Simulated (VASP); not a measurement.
# Sr3Hg (Pm-3m) in VASP: a series of runs

Sr3Hg is run at these levels: r2SCAN; tasks: single point.

Everything below comes from runs of VASP 6.6.1. Logs are shortened: lines on timing, memory, paths and dates and some standing lists are left out, and cuts for length are marked.

**1. The cell of the first run**

The structure is cubic, space group Pm-3m (No. 221). The conventional cell has a = 5.562 Å, b = 5.562 Å, c = 5.562 Å, α = 90.00°, β = 90.00°, γ = 90.00°. Within 5.2 Å of Sr (site symmetry 4/mmm) lie 8 Sr at 3.93 Å and 4 Hg at 3.93 Å. Hg (site symmetry m-3m) has 12 Sr at 3.93 Å within 5.2 Å.

**2. Single point, r2SCAN**

Input file POSCAR:

```
Sr3Hg
1.0
    5.5615751901      0.0000000000      0.0000000000
    0.0000000000      5.5615751901      0.0000000000
    0.0000000000      0.0000000000      5.5615751901
Sr Hg
3 1
Direct
    0.5000000000      0.5000000000      0.0000000000
    0.5000000000      0.0000000000      0.5000000000
    0.0000000000      0.5000000000      0.5000000000
    0.0000000000      0.0000000000      0.0000000000
```

Input file INCAR.step1:

```
PREC     = Accurate       # precision mode
ENCUT    = 520            # plane-wave cutoff, eV
ISMEAR   = -1             # smearing method
SIGMA    = 0.1            # smearing width, eV
LREAL    = F              # projectors in reciprocal space
LASPH    = T              # aspherical terms in the spheres
NELM     = 60             # most SCF steps
NBANDS   = 29             # bands
GGA      = PE             # functional
ALGO     = Normal         # electronic algorithm
EDIFF    = 1E-4           # SCF threshold, eV
LWAVE    = T              # write WAVECAR
LCHARG   = F              # write CHGCAR
```

Input file INCAR.step2:

```
PREC     = Accurate       # precision mode
ENCUT    = 520            # plane-wave cutoff, eV
EDIFF    = 1E-6           # SCF threshold, eV
ISMEAR   = -1             # smearing method
SIGMA    = 0.1            # smearing width, eV
LREAL    = F              # projectors in reciprocal space
LASPH    = T              # aspherical terms in the spheres
NELM     = 60             # most SCF steps
ALGO     = Normal         # electronic algorithm
ISIF     = 2              # what is computed and relaxed
LWAVE    = F              # write WAVECAR
LCHARG   = F              # write CHGCAR
METAGGA  = R2SCAN         # meta-GGA
LMIXTAU  = T            
NBANDS   = 29             # bands
ISTART   = 1
```

Input file KPOINTS:

```
regular mesh
0
Gamma
  4 4 4
```

Potentials or basis: VASP PAW PBE potentials, release 64 (Sr_sv, Hg).

The run is started by

```console
> cat potpaw_PBE.64/Sr_sv/POTCAR potpaw_PBE.64/Hg/POTCAR > POTCAR
> cp INCAR.step1 INCAR
> mpirun -np 1 vasp_std > vasp.out
> cp INCAR.step2 INCAR
> mpirun -np 1 vasp_std > vasp.out
```

OUTCAR:

```text
PREC = Accurate
   ENCUT = 520
   EDIFF = 1E-6
   ISMEAR = -1
   LREAL = F
   LASPH = T
   NELM = 60
   ISIF = 2
   METAGGA = R2SCAN
   ISTART = 1

 ion  position               nearest neighbor table
   1  0.500  0.500  0.000-   2 3.93   3 3.93   4 3.93   2 3.93   3 3.93   2 3.93   4 3.93   2 3.93
                             3 3.93   4 3.93   3 3.93   4 3.93
   2  0.500  0.000  0.500-   1 3.93   3 3.93   4 3.93   1 3.93   4 3.93   1 3.93   3 3.93   1 3.93
                             3 3.93   4 3.93   4 3.93   3 3.93
   3  0.000  0.500  0.500-   1 3.93   2 3.93   4 3.93   1 3.93   4 3.93   2 3.93   4 3.93   4 3.93
                             1 3.93   2 3.93   1 3.93   2 3.93
   4  0.000  0.000  0.000-   1 3.93   2 3.93   3 3.93   2 3.93   3 3.93   1 3.93   3 3.93   3 3.93
                             1 3.93   2 3.93   2 3.93   1 3.93

  LATTYP: Found a simple cubic cell.
 ALAT       =     5.5615751901

  Lattice vectors:

 A1 = (   5.5615751901,   0.0000000000,   0.0000000000)
 A2 = (   0.0000000000,   5.5615751901,   0.0000000000)
 A3 = (   0.0000000000,   0.0000000000,   5.5615751901)

Analysis of symmetry for initial positions (statically):
=====================================================================
 Subroutine PRICEL returns:
 Original cell was already a primitive cell.

 Routine SETGRP: Setting up the symmetry group for a
 simple cubic supercell.

 Subroutine GETGRP returns: Found 48 space group operations
 (whereof 48 operations were pure point group operations)
 out of a pool of 48 trial point group operations.

The static configuration has the point symmetry O_h .

Analysis of symmetry for dynamics (positions and initial velocities):
=====================================================================
 Subroutine PRICEL returns:
 Original cell was already a primitive cell.

 Routine SETGRP: Setting up the symmetry group for a
 simple cubic supercell.

 Subroutine GETGRP returns: Found 48 space group operations
 (whereof 48 operations were pure point group operations)
 out of a pool of 48 trial point group operations.

The dynamic configuration has the point symmetry O_h .

 Subroutine INISYM returns: Found 48 space group operations
 (whereof 48 operations are pure point group operations),
 and found     1 'primitive' translations

[... 81 lines left out ...]
   ENCUT  =  520.0 eV  38.22 Ry    6.18 a.u.  10.34 10.34 10.34*2*pi/ulx,y,z
   NELM   =     60;   NELMIN=  2; NELMDL=  0     # of ELM steps
   EDIFF  = 0.1E-05   stopping-criterion for ELM
   LREAL  =      F    real-space projection
   EDIFFG = 0.1E-04   stopping-criterion for IOM
   NSW    =      0    number of steps for IOM
   IBRION =     -1    ionic relax: 0-MD 1-quasi-New 2-CG
   NFREE  =      0    steps in history (QN), initial steepest desc. (CG)
   ISIF   =      2    stress and relaxation
   ISYM   =      2    0-nonsym 1-usesym 2-fastsym
   POTIM  = 0.5000    time-step for ionic-motion
   TEBEG  =    0.0;   TEEND  =   0.0 temperature during run
   PSTRESS=    0.0 pullay stress
   NELECT =      42.0000    total number of electrons
   NUPDOWN=      -1.0000    fix difference up-down
   EMIN   =  10.00;   EMAX   =-10.00  energy-range for DOS
   EFERMI =   0.00;   METHOD = LEGACY
   ISMEAR =    -1;   SIGMA  =   0.10  broadening in eV -4-tet -1-fermi 0-gaus
   EFERMI_NEDOS =   21; number of points for ismear=-14 and -15
   IALGO  =     38    algorithm
   IMIX   =      4    mixing-type and parameters
     AMIX     =   0.40;   BMIX     =  1.00
     AMIX_MAG =   1.60;   BMIX_MAG =  1.00
  volume/ion in A,a.u.               =      43.01       290.22
  Fermi-wavevector in a.u.,A,eV,Ry     =   1.023199  1.933566 14.244432  1.046936
  Thomas-Fermi vector in A             =   2.156920
   LORBIT       =      0    0 simple, 1 ext, 2 COOP (PROOUT), +10 PAW based schemes
   METAGGA = R2SCAN    functional components
   LHFCALC =     F    Hartree Fock is set to
   AEXX    =    0.0000 exact exchange contribution
   IVDW    =     0    specifies the selected vdW correction
   LEPSILON=     F    determine dielectric tensor
   LRPA    =     F    only Hartree local field effects (RPA)
 non-spin polarized calculation
  energy-cutoff  :      520.00
  volume of cell :      172.03
 maximum number of plane-waves:      4680
 NGX is ok and might be reduce to    42
   NGX = 21   NGY = 21   NGZ = 21

 number of electron      42.0000004 magnetization

 Free energy of the ion-electron system (eV)
  ---------------------------------------------------
  ext. energy  EPLUGINS =         0.00000000
  ---------------------------------------------------
  free energy    TOTEN  =       -95.21332728 eV

  energy without entropy =      -95.08033638  energy(sigma->0) =      -95.14683183

 E-fermi :   1.9904     XC(G=0):  -8.6045

 val. band max:        1.9624209600   @ k =   0.2500   0.2500   0.2500
 cond. band min:       2.0015592802   @ k =   0.5000   0.5000   0.2500
 fundamental gap:      0.0391383202
 Fermi energy:         1.9903781382

 k-point     1 :       0.0000    0.0000    0.0000
  band No.  band energies     occupation
      1     -35.9410      2.00000
      2     -35.8983      2.00000
      3     -35.8983      2.00000
      4     -17.4458      2.00000
      5     -17.4458      2.00000
      6     -17.4458      2.00000
[... 309 lines left out ...]
     28       4.7793      0.00000
     29       5.6093      0.00000

------------------------ aborting loop because EDIFF is reached ----------------------------------------

  FORCE on cell =-STRESS in cart. coord.  units (eV):
  Direction    XX          YY          ZZ          XY          YZ          ZX
  --------------------------------------------------------------------------------------
  -------------------------------------------------------------------------------------
  Total       -1.0091494     -1.0091494     -1.0091494      0.0000000     -0.0000000      0.0000000
  in kB       -9.3988041     -9.3988041     -9.3988041      0.0000000     -0.0000000      0.0000000
  external PRESSURE =      -9.3988041 kB  Pullay stress =       0.0000000 kB

 VOLUME and BASIS-vectors are now :
 -----------------------------------------------------------------------------
  energy-cutoff  :      520.00
  volume of cell :      172.03
      direct lattice vectors                 reciprocal lattice vectors
     5.561575190  0.000000000  0.000000000     0.179805175  0.000000000  0.000000000
     0.000000000  5.561575190  0.000000000     0.000000000  0.179805175  0.000000000
     0.000000000  0.000000000  5.561575190     0.000000000  0.000000000  0.179805175

 POSITION                                       TOTAL-FORCE (eV/Angst)
 -----------------------------------------------------------------------------------
      2.78079      2.78079      0.00000         0.000000      0.000000      0.000000
      2.78079      0.00000      2.78079         0.000000      0.000000      0.000000
      0.00000      2.78079      2.78079         0.000000      0.000000      0.000000
      0.00000      0.00000      0.00000         0.000000      0.000000      0.000000
 -----------------------------------------------------------------------------------
    total drift:                                0.000000     -0.000000     -0.000000

  FREE ENERGIE OF THE ION-ELECTRON SYSTEM (eV)
  ---------------------------------------------------
  free  energy   TOTEN  =       -95.2133272805 eV

  energy  without entropy=      -95.0803363840  energy(sigma->0) =      -95.14683183
```

Wall time 4.7 min (1 thread of Intel Xeon Platinum 8375C at 2.90GHz (Ice Lake), shared host); peak memory 0.3 GiB.

What came out:

| Item | Value |
| --- | --- |
| Free energy | -95.2133 eV |
| Pressure | -0.9 GPa |
| Band gap on the k mesh | zero (bands 21 and 22 overlap by 0.75 eV) |

Caveat: the PAW data sets were made with another functional, which shifts forces and pressure a little; spin-orbit coupling is left out, which moves the levels of the heavy elements.

**3. Single point, r2SCAN**

This run uses another cell than the first one, of 44.12 Å³/atom.

Input file POSCAR:

```
Sr3Hg
1.0
    5.6093163681      0.0000000000      0.0000000000
    0.0000000000      5.6093163681      0.0000000000
    0.0000000000      0.0000000000      5.6093163681
Sr Hg
3 1
Direct
    0.5000000000      0.5000000000      0.0000000000
    0.5000000000      0.0000000000      0.5000000000
    0.0000000000      0.5000000000      0.5000000000
    0.0000000000      0.0000000000      0.0000000000
```

Changes to INCAR.step1 since step 2:

```diff
@@ -6,3 +6,3 @@
 LASPH    = T              # aspherical terms in the spheres
-NELM     = 60             # most SCF steps
+NELM     = 80             # most SCF steps
 NBANDS   = 29             # bands
```

Changes to INCAR.step2 since step 2:

```diff
@@ -7,3 +7,3 @@
 LASPH    = T              # aspherical terms in the spheres
-NELM     = 60             # most SCF steps
+NELM     = 80             # most SCF steps
 ALGO     = Normal         # electronic algorithm
@@ -11,5 +11,7 @@
 LWAVE    = F              # write WAVECAR
-LCHARG   = F              # write CHGCAR
+LCHARG   = T              # write CHGCAR
 METAGGA  = R2SCAN         # meta-GGA
 LMIXTAU  = T            
+LELF     = T              # ELF
+LVHAR    = T            
 NBANDS   = 29             # bands
```

KPOINTS is that of step 2.

Potentials or basis: VASP PAW PBE potentials, release 64 (Sr_sv, Hg).

The run is started by

```console
> cat potpaw_PBE.64/Sr_sv/POTCAR potpaw_PBE.64/Hg/POTCAR > POTCAR
> cp INCAR.step1 INCAR
> mpirun -np 1 vasp_std > vasp.out
> cp INCAR.step2 INCAR
> mpirun -np 1 vasp_std > vasp.out
```

OUTCAR:

```text
PREC = Accurate
   ENCUT = 520
   EDIFF = 1E-6
   ISMEAR = -1
   LREAL = F
   LASPH = T
   NELM = 80
   ISIF = 2
   METAGGA = R2SCAN
   ISTART = 1

 ion  position               nearest neighbor table
   1  0.500  0.500  0.000-   2 3.97   3 3.97   4 3.97   2 3.97   3 3.97   2 3.97   4 3.97   2 3.97
                             3 3.97   4 3.97   3 3.97   4 3.97
   2  0.500  0.000  0.500-   1 3.97   3 3.97   4 3.97   1 3.97   4 3.97   1 3.97   3 3.97   1 3.97
                             3 3.97   4 3.97   4 3.97   3 3.97
   3  0.000  0.500  0.500-   1 3.97   2 3.97   4 3.97   1 3.97   4 3.97   2 3.97   4 3.97   4 3.97
                             1 3.97   2 3.97   1 3.97   2 3.97
   4  0.000  0.000  0.000-   1 3.97   2 3.97   3 3.97   2 3.97   3 3.97   1 3.97   3 3.97   3 3.97
                             1 3.97   2 3.97   2 3.97   1 3.97

  LATTYP: Found a simple cubic cell.
 ALAT       =     5.6093163681

  Lattice vectors:

 A1 = (   5.6093163681,   0.0000000000,   0.0000000000)
 A2 = (   0.0000000000,   5.6093163681,   0.0000000000)
 A3 = (   0.0000000000,   0.0000000000,   5.6093163681)

Analysis of symmetry for initial positions (statically):
=====================================================================
 Subroutine PRICEL returns:
 Original cell was already a primitive cell.

 Routine SETGRP: Setting up the symmetry group for a
 simple cubic supercell.

 Subroutine GETGRP returns: Found 48 space group operations
 (whereof 48 operations were pure point group operations)
 out of a pool of 48 trial point group operations.

The static configuration has the point symmetry O_h .

Analysis of symmetry for dynamics (positions and initial velocities):
=====================================================================
 Subroutine PRICEL returns:
 Original cell was already a primitive cell.

 Routine SETGRP: Setting up the symmetry group for a
 simple cubic supercell.
[... 110 lines left out ...]
   EFERMI_NEDOS =   21; number of points for ismear=-14 and -15
   IALGO  =     38    algorithm
   IMIX   =      4    mixing-type and parameters
     AMIX     =   0.40;   BMIX     =  1.00
     AMIX_MAG =   1.60;   BMIX_MAG =  1.00
  volume/ion in A,a.u.               =      44.12       297.76
  Fermi-wavevector in a.u.,A,eV,Ry     =   1.014491  1.917109 14.002994  1.029191
  Thomas-Fermi vector in A             =   2.147721
   LORBIT       =      0    0 simple, 1 ext, 2 COOP (PROOUT), +10 PAW based schemes
   METAGGA = R2SCAN    functional components
   LHFCALC =     F    Hartree Fock is set to
   AEXX    =    0.0000 exact exchange contribution
   IVDW    =     0    specifies the selected vdW correction
   LEPSILON=     F    determine dielectric tensor
   LRPA    =     F    only Hartree local field effects (RPA)
 non-spin polarized calculation
  energy-cutoff  :      520.00
  volume of cell :      176.49
 maximum number of plane-waves:      4780
 NGX is ok and might be reduce to    42
   NGX = 21   NGY = 21   NGZ = 21

 number of electron      42.0000002 magnetization

 Free energy of the ion-electron system (eV)
  ---------------------------------------------------
  ext. energy  EPLUGINS =         0.00000000
  ---------------------------------------------------
  free energy    TOTEN  =       -95.18341899 eV

  energy without entropy =      -95.05107378  energy(sigma->0) =      -95.11724639

 E-fermi :   1.8972     XC(G=0):  -8.5105

 val. band max:        1.8811980659   @ k =   0.2500   0.2500   0.2500
 cond. band min:       1.9062112811   @ k =   0.5000   0.5000   0.2500
 fundamental gap:      0.0250132152
 Fermi energy:         1.8972131629

 k-point     1 :       0.0000    0.0000    0.0000
  band No.  band energies     occupation
      1     -36.0910      2.00000
      2     -36.0528      2.00000
      3     -36.0528      2.00000
      4     -17.5803      2.00000
      5     -17.5803      2.00000
      6     -17.5803      2.00000
[... 309 lines left out ...]
     28       4.6487      0.00000
     29       5.4582      0.00000

------------------------ aborting loop because EDIFF is reached ----------------------------------------

  FORCE on cell =-STRESS in cart. coord.  units (eV):
  Direction    XX          YY          ZZ          XY          YZ          ZX
  --------------------------------------------------------------------------------------
  -------------------------------------------------------------------------------------
  Total       -1.3738586     -1.3738586     -1.3738586      0.0000000      0.0000000     -0.0000000
  in kB      -12.4716186    -12.4716186    -12.4716186      0.0000000      0.0000000     -0.0000000
  external PRESSURE =     -12.4716186 kB  Pullay stress =       0.0000000 kB

 VOLUME and BASIS-vectors are now :
 -----------------------------------------------------------------------------
  energy-cutoff  :      520.00
  volume of cell :      176.49
      direct lattice vectors                 reciprocal lattice vectors
     5.609316368  0.000000000  0.000000000     0.178274844  0.000000000  0.000000000
     0.000000000  5.609316368  0.000000000     0.000000000  0.178274844  0.000000000
     0.000000000  0.000000000  5.609316368     0.000000000  0.000000000  0.178274844

 POSITION                                       TOTAL-FORCE (eV/Angst)
 -----------------------------------------------------------------------------------
      2.80466      2.80466      0.00000         0.000000      0.000000      0.000000
      2.80466      0.00000      2.80466         0.000000      0.000000      0.000000
      0.00000      2.80466      2.80466         0.000000      0.000000      0.000000
      0.00000      0.00000      0.00000         0.000000      0.000000      0.000000
 -----------------------------------------------------------------------------------
    total drift:                                0.000000     -0.000000     -0.000000

  FREE ENERGIE OF THE ION-ELECTRON SYSTEM (eV)
  ---------------------------------------------------
  free  energy   TOTEN  =       -95.1834189879 eV

  energy  without entropy=      -95.0510737835  energy(sigma->0) =      -95.11724639
```

OUTCAR.step1:

```text
PREC = Accurate
   ENCUT = 520
   ISMEAR = -1
   LREAL = F
   LASPH = T
[... 534 lines left out ...]
      2.80466      2.80466      0.00000         0.000000      0.000000      0.000000
      2.80466      0.00000      2.80466         0.000000      0.000000      0.000000
      0.00000      2.80466      2.80466         0.000000      0.000000      0.000000
      0.00000      0.00000      0.00000         0.000000      0.000000      0.000000
 -----------------------------------------------------------------------------------
    total drift:                                0.000000     -0.000000     -0.000000

  FREE ENERGIE OF THE ION-ELECTRON SYSTEM (eV)
  ---------------------------------------------------
  free  energy   TOTEN  =        -5.6618151161 eV

  energy  without entropy=       -5.5041446984  energy(sigma->0) =       -5.58297991
```

Run time: 4.6 min. Hardware: 1 thread of Intel Xeon Platinum 8375C at 2.90GHz (Ice Lake), shared host; peak memory 0.3 GiB.

Results:

* Free energy: -95.1834 eV
* Pressure: -1.2 GPa
* Band gap on the k mesh: zero (bands 21 and 22 overlap by 0.77 eV)

Levels at points of the mesh, in eV from the Fermi level:
```
           k point  band 19  band 20  band 21  band 22  band 23  band 24
(0.00, 0.00, 0.00)    -1.90     0.46     0.46     0.98     0.98     0.98
(0.50, 0.00, 0.00)    -2.64    -0.32     0.32     0.32     1.34     1.47
(0.50, 0.50, 0.00)    -1.53    -1.53    -0.89     0.30     1.18     1.44
(0.50, 0.50, 0.50)    -0.37    -0.37    -0.37    -0.24    -0.24    -0.24
```

Caveat: the PAW data sets were made with another functional, which shifts forces and pressure a little; spin-orbit coupling is left out, which moves the levels of the heavy elements.

(Part 1 of 2 ends here.)
